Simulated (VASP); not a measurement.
# TePd3 (I4/mmm) in VASP: notebook, part 2 of 2

VASP 6.6.1. The steps go on from the part before.

## (3) Single point, r2SCAN

The input, POSCAR:

```
TePd3
1.0
   -2.2986809100      2.2986809100      3.2676985100
    2.2986809100     -2.2986809100      3.2676985100
    2.2986809100      2.2986809100     -3.2676985100
Te Pd
1 3
Direct
    0.0000000000      0.0000000000      0.0000000000
    0.7500000000      0.2500000000      0.5000000000
    0.2500000000      0.7500000000      0.5000000000
    0.5000000000      0.5000000000      0.0000000000
```

The input, INCAR.step1:

```
SYSTEM = TePd3
PREC     = Accurate       ! precision mode
ENCUT    = 520            ! plane-wave cutoff, eV
ISMEAR   = 0              ! smearing method
SIGMA    = 0.1            ! smearing width, eV
LREAL    = .FALSE.        ! projectors in reciprocal space
LASPH    = .TRUE.         ! aspherical terms in the spheres
NELM     = 80             ! most SCF steps
NBANDS   = 26             ! bands
GGA      = PE             ! functional
ALGO     = Normal         ! electronic algorithm
EDIFF    = 1E-4           ! SCF threshold, eV
LWAVE    = .TRUE.         ! write WAVECAR
LCHARG   = .FALSE.        ! write CHGCAR
```

The input, INCAR.step2:

```
SYSTEM = TePd3
PREC     = Accurate       ! precision mode
ENCUT    = 520            ! plane-wave cutoff, eV
EDIFF    = 1E-6           ! SCF threshold, eV
ISMEAR   = 0              ! smearing method
SIGMA    = 0.1            ! smearing width, eV
LREAL    = .FALSE.        ! projectors in reciprocal space
LASPH    = .TRUE.         ! aspherical terms in the spheres
NELM     = 80             ! most SCF steps
ALGO     = Normal         ! electronic algorithm
ISIF     = 2              ! what is computed and relaxed
LWAVE    = .FALSE.        ! write WAVECAR
LCHARG   = .FALSE.        ! write CHGCAR
METAGGA  = R2SCAN         ! meta-GGA
LMIXTAU  = .TRUE.       
NBANDS   = 26             ! bands
ISTART   = 1
```

The input, KPOINTS:

```
Automatic mesh
0
G
  4 4 4
  0 0 0
```

Potentials or basis: VASP PAW PBE potentials, release 64 (Te, Pd).

Started as:

```sh
cat potpaw_PBE.64/Te/POTCAR potpaw_PBE.64/Pd/POTCAR > POTCAR
cp INCAR.step1 INCAR
mpirun -np 1 vasp_std > vasp.out
cp INCAR.step2 INCAR
mpirun -np 1 vasp_std > vasp.out
```

OUTCAR:

```text
SYSTEM = TePd3
   PREC = Accurate
   ENCUT = 520
   EDIFF = 1E-6
   ISMEAR = 0
   LREAL = .FALSE.
   LASPH = .TRUE.
   NELM = 80
   ISIF = 2
   METAGGA = R2SCAN
   ISTART = 1

 ion  position               nearest neighbor table
   1  0.000  0.000  0.000-   2 2.82   3 2.82   2 2.82   3 2.82   2 2.82   3 2.82   2 2.82   3 2.82
                             4 3.25   4 3.25   4 3.25   4 3.25   4 3.27   4 3.27
   2  0.750  0.250  0.500-   4 2.82   1 2.82   1 2.82   4 2.82   1 2.82   4 2.82   4 2.82   1 2.82
[... 571 lines left out ...]
  --------------------------------------------------------------------------------------
  -------------------------------------------------------------------------------------
  Total       -1.1800259     -1.1800259     -1.1934927      0.0000000      0.0000000      0.0000000
  in kB      -27.3742835    -27.3742835    -27.6866871      0.0000000      0.0000000      0.0000000
  external PRESSURE =     -27.4784180 kB  Pullay stress =       0.0000000 kB

 VOLUME and BASIS-vectors are now :
 -----------------------------------------------------------------------------
  energy-cutoff  :      520.00
  volume of cell :       69.07
      direct lattice vectors                 reciprocal lattice vectors
    -2.298680910  2.298680910  3.267698510     0.000000000  0.217516054  0.153012892
     2.298680910 -2.298680910  3.267698510     0.217516054  0.000000000  0.153012892
     2.298680910  2.298680910 -3.267698510     0.217516054  0.217516054  0.000000000

 POSITION                                       TOTAL-FORCE (eV/Angst)
 -----------------------------------------------------------------------------------
      0.00000      0.00000      0.00000         0.000000     -0.000000     -0.000000
      0.00000      2.29868      1.63385        -0.000000     -0.000000      0.000000
      2.29868      0.00000      1.63385        -0.000000      0.000000      0.000000
      0.00000      0.00000      3.26770         0.000000     -0.000000     -0.000000
 -----------------------------------------------------------------------------------
    total drift:                               -0.000000      0.000000      0.000000

  FREE ENERGIE OF THE ION-ELECTRON SYSTEM (eV)
  ---------------------------------------------------
  free  energy   TOTEN  =       -95.0923929864 eV

  energy  without entropy=      -95.0715510373  energy(sigma->0) =      -95.08197201
```

It used 220 s of CPU time on 1 thread of AMD EPYC 7R13 Processor (Zen 3), with other jobs on the host.

Results:

* Free energy: -95.0924 eV
* Pressure: -2.7 GPa
* Band gap on the k mesh: zero (band 18 reaches 11.04 eV, above the bottom of band 19 at 9.04 eV)

Levels at points of the mesh, in eV from the Fermi level:
| k point | band 15 | band 16 | band 17 | band 18 | band 19 | band 20 | band 21 | band 22 |
| --- | --- | --- | --- | --- | --- | --- | --- | --- |
| (0.00, 0.00, 0.00) | -1.31 | -1.24 | -1.23 | 1.03 | 1.06 | 1.06 | 5.24 | 5.24 |
| (0.50, 0.00, 0.00) | -1.36 | -1.35 | -1.21 | 0.78 | 1.33 | 1.34 | 4.24 | 4.28 |
| (0.50, 0.50, 0.00) | -1.54 | -1.44 | -1.12 | -0.98 | -0.97 | 1.81 | 3.79 | 6.96 |
| (0.50, 0.50, 0.50) | -1.51 | -1.43 | -1.17 | -0.97 | -0.97 | 1.83 | 3.84 | 6.91 |

Caveat: the k points lie up to 0.48 Å⁻¹ apart; the PAW data sets were made with another functional, which shifts forces and pressure a little; spin-orbit coupling is left out, which moves the levels of the heavy elements.

## (4) Single point, r2SCAN

POSCAR is that of step 3.

The input, INCAR.step1:

```
SYSTEM = TePd3
ALGO = Normal
EDIFF = 1E-4
ENCUT = 520
GGA = PE
ISMEAR = 0
LASPH = .True.
LCHARG = .False.
LREAL = .False.
LWAVE = .True.
NBANDS = 26
NELM = 100
PREC = Accurate
SIGMA = 0.1
```

The input, INCAR.step2:

```
SYSTEM = TePd3
ALGO = Normal
EDIFF = 1E-6
ENCUT = 520
ISIF = 2
ISMEAR = 0
ISTART = 1
LASPH = .True.
LCHARG = .False.
LMIXTAU = .True.
LREAL = .False.
LWAVE = .False.
METAGGA = R2SCAN
NBANDS = 26
NELM = 100
PREC = Accurate
SIGMA = 0.1
```

The input, KPOINTS:

```
k-points
0
Gamma
  8 8 8
  0 0 0
```

Started as:

```sh
cat potpaw_PBE.64/Te/POTCAR potpaw_PBE.64/Pd/POTCAR > POTCAR
cp INCAR.step1 INCAR
mpirun -np 1 vasp_std > vasp.out
cp INCAR.step2 INCAR
mpirun -np 1 vasp_std > vasp.out
```

It used 720 s of CPU time on 1 thread of AMD EPYC 7R13 Processor (Zen 3), with other jobs on the host.

The run converged. Its results:

```yaml
Free_energy: -95.1331 eV
Pressure: -3.3 GPa
Band_gap_on_the_k_mesh: zero (band 18 reaches 11.19 eV, above the bottom of band 19 at 9.03 eV)
```

Levels at points of the mesh, in eV from the Fermi level:
| k point | band 14 | band 15 | band 16 | band 17 | band 18 | band 19 | band 20 | band 21 | band 22 | band 23 |
| --- | --- | --- | --- | --- | --- | --- | --- | --- | --- | --- |
| (0.00, 0.00, 0.00) | -1.41 | -1.31 | -1.26 | -1.24 | 1.02 | 1.05 | 1.05 | 5.24 | 5.24 | 5.25 |
| (0.50, 0.00, 0.00) | -1.53 | -1.37 | -1.36 | -1.22 | 0.78 | 1.32 | 1.33 | 4.24 | 4.28 | 5.21 |
| (0.50, 0.50, 0.00) | -1.79 | -1.56 | -1.47 | -1.14 | -1.00 | -0.99 | 1.80 | 3.78 | 6.97 | 8.50 |
| (0.50, 0.50, 0.50) | -1.79 | -1.53 | -1.45 | -1.19 | -0.98 | -0.98 | 1.82 | 3.83 | 6.91 | 8.52 |

Caveat: the PAW data sets were made with another functional, which shifts forces and pressure a little; spin-orbit coupling is left out, which moves the levels of the heavy elements.

## (5) The runs side by side

```csv
k mesh,gap on the mesh (eV),pressure (GPa)
2 × 2 × 2,none,-5.8
4 × 4 × 4,none,-2.7
8 × 8 × 8,none,-3.3
```

Alike in all rows: task single point; level r2SCAN; potentials or basis VASP PAW PBE potentials, release 64 (Te, Pd); no spin polarisation; cell as given; cutoff (eV) 520; smearing gaussian 0.1 eV.

Caveats: some runs use coarse meshes; the PAW data sets were made with another functional, which shifts forces and pressure a little; spin-orbit coupling is left out, which moves the levels of the heavy elements.

Total energies depend on the potentials used, so only differences within one code and one set of settings carry meaning.
